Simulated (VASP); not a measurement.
# Shielding tensors and field gradients of CaO (Lime), part 2 of 3

Aim: NMR shielding tensors and field gradients of CaO (Lime). The cell is of the rock-salt type, one of the forms listed for this formula. The start is a cell from a database of measured crystal structures.

VASP 6.6.1, plane waves and PAW; the level of theory is named at each step.

So far. Step 2 (Ground state): The cell has a gap of 3.73 eV on this mesh.

## Step 3: Shielding tensors

This step: chemical shifts by linear response (GIPAW), PBE; plane waves and PAW (Ca_sv, O) (VASP 6.6.1).

LCHIMAG computes the induced currents by linear response. It needs tightly converged orbitals and a cutoff well above the default; LEFG adds the field gradients at no cost.

Contents of INCAR:

```
SYSTEM = CaO
PREC = Accurate
ENCUT = 560
EDIFF = 1E-09
NELM = 100
ISMEAR = 0
SIGMA = 0.01
LREAL = .FALSE.
ALGO = Normal
GGA = PE
NBANDS = 14
LWAVE = .FALSE.
LCHARG = .FALSE.
KPAR = 2
LCHIMAG = .TRUE.
LEFG = .TRUE.
DQ = 0.001
ICHIBARE = 1
LNMR_SYM_RED = .TRUE.
```

Contents of POSCAR:

```
CaO
1.0
    0.0000000000      2.4065000000      2.4065000000
    2.4065000000      0.0000000000      2.4065000000
    2.4065000000      2.4065000000      0.0000000000
Ca O
1 1
Direct
    0.0000000000      0.0000000000      0.0000000000
    0.5000000000      0.5000000000      0.5000000000
```

Contents of KPOINTS:

```
Automatic mesh
0
Gamma
7 7 7
0 0 0
```

The projector-augmented-wave data sets are Ca_sv and O (PBE family, release 64).

Launch:

```
$ mpirun -np 2 vasp_std
```

The log of the run:

```text
[... set-up lines as in an earlier step ...]
 entering main loop
       N       E                     dE             d eps       ncg     rms          rms(c)
DAV:   1     0.128600884291E+03    0.12860E+03   -0.89532E+03   560   0.123E+03
DAV:   2    -0.858277516391E+01   -0.13718E+03   -0.12802E+03   710   0.311E+02
DAV:   3    -0.143364046746E+02   -0.57536E+01   -0.57179E+01   614   0.664E+01
DAV:   4    -0.145130435071E+02   -0.17664E+00   -0.17646E+00   846   0.987E+00
DAV:   5    -0.145143168159E+02   -0.12733E-02   -0.12729E-02   620   0.100E+00    0.856E+00
DAV:   6    -0.128668460450E+02    0.16475E+01   -0.58348E+00   578   0.236E+01    0.363E+00
DAV:   7    -0.128058018160E+02    0.61044E-01   -0.53077E-01   682   0.737E+00    0.179E+00
DAV:   8    -0.128034905139E+02    0.23113E-02   -0.75579E-02   644   0.300E+00    0.346E-01
DAV:   9    -0.128027372127E+02    0.75330E-03   -0.79334E-03   690   0.659E-01    0.120E-01
DAV:  10    -0.128035076028E+02   -0.77039E-03   -0.11611E-03   584   0.361E-01    0.629E-02
DAV:  11    -0.128034516774E+02    0.55925E-04   -0.12894E-04   826   0.131E-01    0.756E-03
DAV:  12    -0.128034522788E+02   -0.60147E-06   -0.12142E-05   572   0.318E-02    0.589E-03
DAV:  13    -0.128034517093E+02    0.56954E-06   -0.19048E-06   764   0.129E-02    0.750E-04
DAV:  14    -0.128034517376E+02   -0.28314E-07   -0.96156E-08   608   0.323E-03    0.231E-04
DAV:  15    -0.128034517483E+02   -0.10685E-07   -0.53754E-09   676   0.837E-04    0.230E-04
DAV:  16    -0.128034517293E+02    0.18963E-07   -0.67165E-10   436   0.416E-04    0.407E-05
DAV:  17    -0.128034517323E+02   -0.29283E-08   -0.43230E-10   286   0.167E-04    0.165E-05
DAV:  18    -0.128034517333E+02   -0.98635E-09   -0.10068E-10   298   0.694E-05
ion   1
     0.0000000     0.0000000     0.0000000     0.0000000     0.0000000    -0.0000000
     0.0000398     0.0000000     0.0000000     0.0000000     0.0000000    -0.0000000
     0.0000548     0.0000000     0.0000000     0.0000000     0.0000000    -0.0000000
     0.0000754     0.0000000     0.0000000     0.0000000     0.0000000    -0.0000000
     0.0001039     0.0000000     0.0000000     0.0000000     0.0000000    -0.0000000

     0.0000000     0.0000000     0.0000000     0.0000000     0.0000000    -0.0000000
     0.0000398     0.0000000     0.0000000     0.0000000     0.0000000    -0.0000000
     0.0000548     0.0000000     0.0000000     0.0000000     0.0000000    -0.0000000
     0.0000754     0.0000000     0.0000000     0.0000000     0.0000000    -0.0000000
     0.0001039     0.0000000     0.0000000     0.0000000     0.0000000    -0.0000000

ion   2
     0.0000000     0.0000000    -0.0000000    -0.0000000     0.0000000    -0.0000000
     0.0000293     0.0000000    -0.0000000    -0.0000000     0.0000000    -0.0000000
     0.0000403     0.0000000    -0.0000000    -0.0000000     0.0000000    -0.0000000
     0.0000555     0.0000000    -0.0000000    -0.0000000     0.0000000    -0.0000000
     0.0000765     0.0000000    -0.0000000    -0.0000000     0.0000000    -0.0000000

     0.0000000     0.0000000    -0.0000000    -0.0000000     0.0000000    -0.0000000
     0.0000293     0.0000000    -0.0000000    -0.0000000     0.0000000    -0.0000000
     0.0000403     0.0000000    -0.0000000    -0.0000000     0.0000000    -0.0000000
     0.0000555     0.0000000    -0.0000000    -0.0000000     0.0000000    -0.0000000
     0.0000765     0.0000000    -0.0000000    -0.0000000     0.0000000    -0.0000000

   1 F= -.12803452E+02 E0= -.12803452E+02  d E =-.941727E-61
DAV:   1    -0.186949481702E+03   -0.18695E+03    0.00000E+00     0   0.000E+00
DAV:   2    -0.186949481702E+03    0.00000E+00    0.00000E+00     0   0.000E+00
BDIR= 1  IDIR= 2  IQ= -1
DAV:   1    -0.373882280124E+03   -0.37388E+03   -0.77431E-03   620   0.109E+00
DAV:   2    -0.373882323121E+03   -0.42997E-04   -0.42997E-04   602   0.176E-01
DAV:   3    -0.373882323305E+03   -0.18356E-06   -0.18356E-06   824   0.110E-02
DAV:   4    -0.373882323305E+03   -0.55275E-09   -0.57974E-09   588   0.593E-04
       N       E                     dE             d eps       ncg     rms
RMM:   1    -0.497874893816E+02   -0.49787E+02   -0.10998E+02   908   0.100E+02
RMM:   2    -0.521728891099E+02   -0.23854E+01   -0.78515E+00  1153   0.125E+01
RMM:   3    -0.523870665861E+02   -0.21418E+00   -0.59026E-01  1218   0.322E+00
RMM:   4    -0.523986993436E+02   -0.11633E-01   -0.36229E-02  1217   0.596E-01
RMM:   5    -0.523992106489E+02   -0.51131E-03   -0.12667E-03  1251   0.107E-01
RMM:   6    -0.523992422836E+02   -0.31635E-04   -0.11184E-04  1217   0.203E-02
RMM:   7    -0.523992447569E+02   -0.24733E-05   -0.72445E-06  1222   0.416E-03
RMM:   8    -0.523992449589E+02   -0.20201E-06   -0.74279E-07  1131   0.950E-04
RMM:   9    -0.523992449793E+02   -0.20325E-07   -0.15661E-08   922   0.203E-04
RMM:  10    -0.523992449797E+02   -0.40919E-09   -0.74734E-10   775   0.685E-05
BDIR= 1  IDIR= 2  IQ=  0
DAV:   1    -0.373898980545E+03   -0.37390E+03   -0.51035E-11   286   0.423E-05
DAV:   2    -0.373898980545E+03   -0.16257E-10   -0.17875E-11   298   0.237E-05
       N       E                     dE             d eps       ncg     rms
RMM:   1    -0.498095390387E+02   -0.49810E+02   -0.11008E+02   908   0.100E+02
RMM:   2    -0.522013134368E+02   -0.23918E+01   -0.78722E+00  1153   0.125E+01
RMM:   3    -0.524156231662E+02   -0.21431E+00   -0.58947E-01  1201   0.322E+00
RMM:   4    -0.524272242665E+02   -0.11601E-01   -0.36104E-02  1198   0.596E-01
RMM:   5    -0.524277299517E+02   -0.50569E-03   -0.12596E-03  1214   0.106E-01
RMM:   6    -0.524277605876E+02   -0.30636E-04   -0.10768E-04  1179   0.201E-02
RMM:   7    -0.524277628571E+02   -0.22695E-05   -0.65693E-06  1144   0.402E-03
RMM:   8    -0.524277630404E+02   -0.18338E-06   -0.64139E-07  1036   0.919E-04
RMM:   9    -0.524277630589E+02   -0.18473E-07   -0.14779E-08   831   0.194E-04
RMM:  10    -0.524277630593E+02   -0.36178E-09   -0.57165E-10   724   0.671E-05
BDIR= 1  IDIR= 2  IQ=  1
DAV:   1    -0.373915433113E+03   -0.37392E+03   -0.77407E-03   614   0.109E+00
DAV:   2    -0.373915476121E+03   -0.43008E-04   -0.43008E-04   608   0.176E-01
DAV:   3    -0.373915476302E+03   -0.18128E-06   -0.18127E-06   810   0.110E-02
DAV:   4    -0.373915476303E+03   -0.83122E-09   -0.80385E-09   594   0.694E-04
       N       E                     dE             d eps       ncg     rms
RMM:   1    -0.498309315608E+02   -0.49831E+02   -0.11019E+02   908   0.100E+02
RMM:   2    -0.522297002373E+02   -0.23988E+01   -0.78951E+00  1153   0.125E+01
RMM:   3    -0.524441579155E+02   -0.21446E+00   -0.58882E-01  1220   0.322E+00
RMM:   4    -0.524557332968E+02   -0.11575E-01   -0.35988E-02  1219   0.597E-01
[...]
DAV:   3    -0.373910526035E+03   -0.20318E-06   -0.20320E-06   818   0.105E-02
DAV:   4    -0.373910526037E+03   -0.11021E-08   -0.10509E-08   588   0.684E-04
DAV:   5    -0.373910526037E+03    0.28876E-10   -0.15077E-10   454   0.657E-05
       N       E                     dE             d eps       ncg     rms
RMM:   1    -0.484841668861E+02   -0.48484E+02   -0.10724E+02   962   0.101E+02
RMM:   2    -0.510564707544E+02   -0.25723E+01   -0.90461E+00  1162   0.130E+01
RMM:   3    -0.512962637617E+02   -0.23979E+00   -0.81991E-01  1260   0.379E+00
RMM:   4    -0.513104832258E+02   -0.14219E-01   -0.40955E-02  1214   0.721E-01
RMM:   5    -0.513113658338E+02   -0.88261E-03   -0.24110E-03  1281   0.167E-01
RMM:   6    -0.513114261512E+02   -0.60317E-04   -0.21403E-04  1237   0.321E-02
RMM:   7    -0.513114306670E+02   -0.45159E-05   -0.11864E-05  1234   0.704E-03
RMM:   8    -0.513114310375E+02   -0.37048E-06   -0.13870E-06  1157   0.177E-03
RMM:   9    -0.513114310681E+02   -0.30620E-07   -0.50825E-08  1003   0.393E-04
RMM:  10    -0.513114310692E+02   -0.10980E-08   -0.31524E-09   829   0.107E-04
RMM:  11    -0.513114310693E+02   -0.67224E-10   -0.22943E-10   743   0.507E-05
BDIR= 3  IDIR= 1  IQ=  0
DAV:   1    -0.373898980545E+03   -0.37390E+03   -0.50953E-11   286   0.423E-05
DAV:   2    -0.373898980545E+03   -0.25466E-10   -0.18073E-11   298   0.237E-05
       N       E                     dE             d eps       ncg     rms
RMM:   1    -0.484877647735E+02   -0.48488E+02   -0.10726E+02   961   0.101E+02
RMM:   2    -0.510655125812E+02   -0.25777E+01   -0.90723E+00  1162   0.130E+01
RMM:   3    -0.513059608726E+02   -0.24045E+00   -0.82180E-01  1245   0.379E+00
RMM:   4    -0.513202413793E+02   -0.14281E-01   -0.41155E-02  1196   0.721E-01
RMM:   5    -0.513211306217E+02   -0.88924E-03   -0.24382E-03  1255   0.167E-01
RMM:   6    -0.513211904600E+02   -0.59838E-04   -0.21484E-04  1195   0.321E-02
RMM:   7    -0.513211949561E+02   -0.44961E-05   -0.11186E-05  1184   0.705E-03
RMM:   8    -0.513211953096E+02   -0.35352E-06   -0.13693E-06  1100   0.178E-03
RMM:   9    -0.513211953396E+02   -0.30060E-07   -0.42352E-08   949   0.393E-04
RMM:  10    -0.513211953408E+02   -0.11618E-08   -0.34685E-09   796   0.108E-04
RMM:  11    -0.513211953409E+02   -0.76071E-10   -0.24471E-10   697   0.507E-05
BDIR= 3  IDIR= 1  IQ=  1
DAV:   1    -0.373887639686E+03   -0.37389E+03   -0.78001E-03   632   0.107E+00
DAV:   2    -0.373887682970E+03   -0.43283E-04   -0.43283E-04   596   0.170E-01
DAV:   3    -0.373887683172E+03   -0.20207E-06   -0.20207E-06   832   0.105E-02
DAV:   4    -0.373887683173E+03   -0.82798E-09   -0.77590E-09   582   0.570E-04
       N       E                     dE             d eps       ncg     rms
RMM:   1    -0.484912440814E+02   -0.48491E+02   -0.10728E+02   961   0.101E+02
RMM:   2    -0.510740496641E+02   -0.25828E+01   -0.90968E+00  1162   0.131E+01
RMM:   3    -0.513151151551E+02   -0.24107E+00   -0.82368E-01  1260   0.379E+00
RMM:   4    -0.513294532308E+02   -0.14338E-01   -0.41334E-02  1217   0.722E-01
RMM:   5    -0.513303503881E+02   -0.89716E-03   -0.24479E-03  1281   0.167E-01
RMM:   6    -0.513304121918E+02   -0.61804E-04   -0.22006E-04  1236   0.323E-02
RMM:   7    -0.513304168596E+02   -0.46678E-05   -0.12192E-05  1234   0.712E-03
RMM:   8    -0.513304172445E+02   -0.38497E-06   -0.14465E-06  1159   0.179E-03
RMM:   9    -0.513304172767E+02   -0.32185E-07   -0.50890E-08  1008   0.393E-04
RMM:  10    -0.513304172778E+02   -0.11095E-08   -0.32212E-09   830   0.107E-04
RMM:  11    -0.513304172779E+02   -0.67949E-10   -0.23001E-10   743   0.504E-05
BDIR= 3  IDIR= 2  IQ= -1
DAV:   1    -0.373882280125E+03   -0.37388E+03   -0.77431E-03   620   0.109E+00
DAV:   2    -0.373882323121E+03   -0.42997E-04   -0.42997E-04   602   0.176E-01
DAV:   3    -0.373882323305E+03   -0.18355E-06   -0.18356E-06   824   0.110E-02
DAV:   4    -0.373882323305E+03   -0.57275E-09   -0.57976E-09   588   0.593E-04
       N       E                     dE             d eps       ncg     rms
RMM:   1    -0.532078000547E+02   -0.53208E+02   -0.12251E+02   918   0.102E+02
RMM:   2    -0.565827756041E+02   -0.33750E+01   -0.12229E+01  1153   0.142E+01
RMM:   3    -0.568587264726E+02   -0.27595E+00   -0.77253E-01  1243   0.374E+00
RMM:   4    -0.568737830008E+02   -0.15057E-01   -0.46733E-02  1209   0.741E-01
RMM:   5    -0.568747115659E+02   -0.92857E-03   -0.21394E-03  1255   0.164E-01
RMM:   6    -0.568747746766E+02   -0.63111E-04   -0.24109E-04  1227   0.351E-02
RMM:   7    -0.568747795163E+02   -0.48398E-05   -0.10013E-05  1205   0.718E-03
RMM:   8    -0.568747797619E+02   -0.24558E-06   -0.92821E-07  1133   0.184E-03
RMM:   9    -0.568747797805E+02   -0.18533E-07   -0.33658E-08   994   0.398E-04
RMM:  10    -0.568747797815E+02   -0.10312E-08   -0.33344E-09   835   0.113E-04
RMM:  11    -0.568747797816E+02   -0.73726E-10   -0.14842E-10   725   0.488E-05
BDIR= 3  IDIR= 2  IQ=  0
DAV:   1    -0.373898980545E+03   -0.37390E+03   -0.50849E-11   286   0.423E-05
DAV:   2    -0.373898980545E+03    0.27910E-10   -0.18279E-11   298   0.237E-05
       N       E                     dE             d eps       ncg     rms
RMM:   1    -0.531891347144E+02   -0.53189E+02   -0.12241E+02   916   0.102E+02
RMM:   2    -0.565504714757E+02   -0.33613E+01   -0.12166E+01  1153   0.142E+01
RMM:   3    -0.568252779384E+02   -0.27481E+00   -0.77029E-01  1228   0.373E+00
RMM:   4    -0.568402456874E+02   -0.14968E-01   -0.46453E-02  1190   0.739E-01
RMM:   5    -0.568411620159E+02   -0.91633E-03   -0.21223E-03  1229   0.163E-01
RMM:   6    -0.568412237780E+02   -0.61762E-04   -0.23529E-04  1184   0.348E-02
RMM:   7    -0.568412284431E+02   -0.46651E-05   -0.95971E-06  1156   0.710E-03
RMM:   8    -0.568412286787E+02   -0.23565E-06   -0.87934E-07  1072   0.182E-03
RMM:   9    -0.568412286964E+02   -0.17702E-07   -0.33533E-08   929   0.396E-04
RMM:  10    -0.568412286974E+02   -0.10122E-08   -0.32116E-09   797   0.112E-04
RMM:  11    -0.568412286975E+02   -0.69100E-10   -0.13950E-10   686   0.482E-05
BDIR= 3  IDIR= 2  IQ=  1
DAV:   1    -0.373915433113E+03   -0.37392E+03   -0.77407E-03   614   0.109E+00
DAV:   2    -0.373915476121E+03   -0.43008E-04   -0.43008E-04   608   0.176E-01
DAV:   3    -0.373915476302E+03   -0.18128E-06   -0.18127E-06   810   0.110E-02
DAV:   4    -0.373915476303E+03   -0.79871E-09   -0.80385E-09   594   0.694E-04
       N       E                     dE             d eps       ncg     rms
RMM:   1    -0.531703065496E+02   -0.53170E+02   -0.12230E+02   917   0.102E+02
RMM:   2    -0.565176817180E+02   -0.33474E+01   -0.12101E+01  1155   0.142E+01
RMM:   3    -0.567913129946E+02   -0.27363E+00   -0.76803E-01  1242   0.373E+00
RMM:   4    -0.568061879793E+02   -0.14875E-01   -0.46147E-02  1204   0.738E-01
RMM:   5    -0.568070952945E+02   -0.90732E-03   -0.21034E-03  1256   0.163E-01
RMM:   6    -0.568071562600E+02   -0.60965E-04   -0.23176E-04  1226   0.347E-02
RMM:   7    -0.568071609006E+02   -0.46406E-05   -0.97200E-06  1207   0.708E-03
RMM:   8    -0.568071611387E+02   -0.23813E-06   -0.89897E-07  1132   0.182E-03
RMM:   9    -0.568071611567E+02   -0.17911E-07   -0.33072E-08   988   0.396E-04
RMM:  10    -0.568071611577E+02   -0.10035E-08   -0.31274E-09   835   0.113E-04
RMM:  11    -0.568071611577E+02   -0.79680E-10   -0.14715E-10   726   0.507E-05
       N       E                     dE             d eps       ncg     rms
RLQ:   1    -0.162677722039E+01   -0.16268E+01   -0.19472E+01   883   0.334E+01
RLQ:   2    -0.168624075022E+01   -0.59464E-01   -0.17277E-01   990   0.132E+00
RLQ:   3    -0.169002899500E+01   -0.37882E-02   -0.84105E-03   997   0.220E-01
RLQ:   4    -0.169023081840E+01   -0.20182E-03   -0.53605E-04  1012   0.491E-02
RLQ:   5    -0.169024700406E+01   -0.16186E-04   -0.52979E-05   943   0.131E-02
RLQ:   6    -0.169024808727E+01   -0.10832E-05   -0.20710E-06   787   0.284E-03
RLQ:   7    -0.169024814700E+01   -0.59729E-07   -0.23528E-07   718   0.709E-04
RLQ:   8    -0.169024814978E+01   -0.27807E-08   -0.66622E-09   611   0.160E-04
RLQ:   9    -0.169024814994E+01   -0.15887E-09   -0.45573E-10   561   0.615E-05
```

Run time: 68 s. Hardware: 2 MPI ranks of Intel Xeon 6975P-C (Granite Rapids), shared host; peak memory 0.38 GiB.

OUTCAR, selected parts (step 3):

```text
The static configuration has the point symmetry O_h .

 Found     20 irreducible k-points:

   ENCUT  =  560.0 eV  41.16 Ry    6.42 a.u.   6.57  6.57  6.57*2*pi/ulx,y,z

   NELECT =      16.0000    total number of electrons

  Total        0.3045896      0.3045896      0.3045896      0.0000000     -0.0000000      0.0000000
  in kB       17.5080602     17.5080602     17.5080602      0.0000000     -0.0000000      0.0000000
  external PRESSURE =      17.5080602 kB  Pullay stress =       0.0000000 kB

  energy-cutoff  :      560.00
  volume of cell :       27.87
      direct lattice vectors                 reciprocal lattice vectors
     0.000000000  2.406500000  2.406500000    -0.207770621  0.207770621  0.207770621
     2.406500000  0.000000000  2.406500000     0.207770621 -0.207770621  0.207770621
     2.406500000  2.406500000  0.000000000     0.207770621  0.207770621 -0.207770621

 POSITION                                       TOTAL-FORCE (eV/Angst)
 -----------------------------------------------------------------------------------
      0.00000      0.00000      0.00000         0.000000     -0.000000     -0.000000
      2.40650      2.40650      2.40650        -0.000000      0.000000      0.000000
 -----------------------------------------------------------------------------------
    total drift:                                0.000000      0.000000      0.000000

 Electric field gradients after diagonalization (V/A^2)
 (convention: |V_zz| > |V_xx| > |V_yy|)
----------------------------------------------------------------------
 ion       V_xx      V_yy      V_zz     asymmetry (V_yy - V_xx)/ V_zz
----------------------------------------------------------------------
   1      -0.000    -0.000     0.001       0.000
   2       0.001     0.001    -0.002       0.000
----------------------------------------------------------------------

  ORBITAL MAGNETIC SUSCEPTIBILITY, excluding core contribution
 -------------------------------------------------------------
  Approximate magnetic susceptibility, pGv (10^-6 cm^3/mole)
     1        -15.758944         -0.000000          0.000000
     2          0.000000        -15.758944         -0.000000
     3          0.000000          0.000000        -15.758944
 -------------------------------------------------------------
  Approximate magnetic susceptibility, vGv (10^-6 cm^3/mole)
     1        -13.258994          0.000000          0.000000
     2         -0.000000        -13.258994          0.000000
     3         -0.000000         -0.000000        -13.258994

  CSA tensor (J. Mason, Solid State Nucl. Magn. Reson. 2, 285 (1993))
  for chemical shielding  (including the isotropic core contribution)

  BDIR labels direction of applied magnetic field (i.e. B0)
  For BDIR==1, B0 along x-axis, etc.
  Induced field listed along cartesian directions for each BDIR
 ------------------------------------------------------------------------------------------
                 EXCLUDING G=0 CONTRIBUTION              INCLUDING G=0 CONTRIBUTION
 ------------------------------------------------------------------------------------------
  ion  BDIR            X           Y           Z                X           Y           Z
          (   iso_shield        span        skew ) (   iso_shield        span        skew )
 ------------------------------------------------------------------------------------------
    1     1     949.4679      0.0000      0.0000         957.8197      0.0000      0.0000
          2       0.0000    949.4679     -0.0000           0.0000    957.8197     -0.0000
          3      -0.0000      0.0000    949.4679          -0.0000      0.0000    957.8197
          (     949.4679      0.0000      0.0000 ) (     957.8197      0.0000      0.0000 )

    2     1    -154.8549      0.0000     -0.0000        -146.5031      0.0000     -0.0000
          2      -0.0000   -154.8549      0.0000          -0.0000   -146.5031      0.0000
          3      -0.0000      0.0000   -154.8549          -0.0000     -0.0000   -146.5031
          (    -154.8549      0.0000      0.0000 ) (    -146.5031      0.0000      0.0000 )
 ------------------------------------------------------------------------------------------

[... 6 parts as in an earlier step ...]

[... 1 further part left out ...]
```

This step gave:

```yaml
fermi_energy: 2.440 eV
pressure: 1.751 GPa
gap_on_the_k_mesh: 3.730 eV
```

Valence and core; the G = 0 term is that of a spherical sample. NMR shielding, by row:

```tsv
atom	isotropic shielding (ppm)	span (ppm)	skew	isotropic shielding without the G = 0 term (ppm)
Ca1	957.8	0	-	949.5
O2	-146.5	0	-	-154.9
```

Electric field gradients, by row:

```tsv
atom	Vxx (V/Å²)	Vyy (V/Å²)	Vzz (V/Å²)	asymmetry
Ca1	0	0	0.001	-
O2	0.001	0.001	-0.002	-
```

(Continued in part 3 of 3.)

[Lines on the potential files, build, host, timing and source positions are cut from VASP's logs without a mark.]

[Logs are printed without paths, hosts, clocks, repeated set-up lines and the standing remarks that a program may print on its own settings, such as how far it seeks lower states.]

[Hosts, paths, dates, database ids (printed as entryN), source tags and the programs' standing remarks are cut or masked in the printed files.]
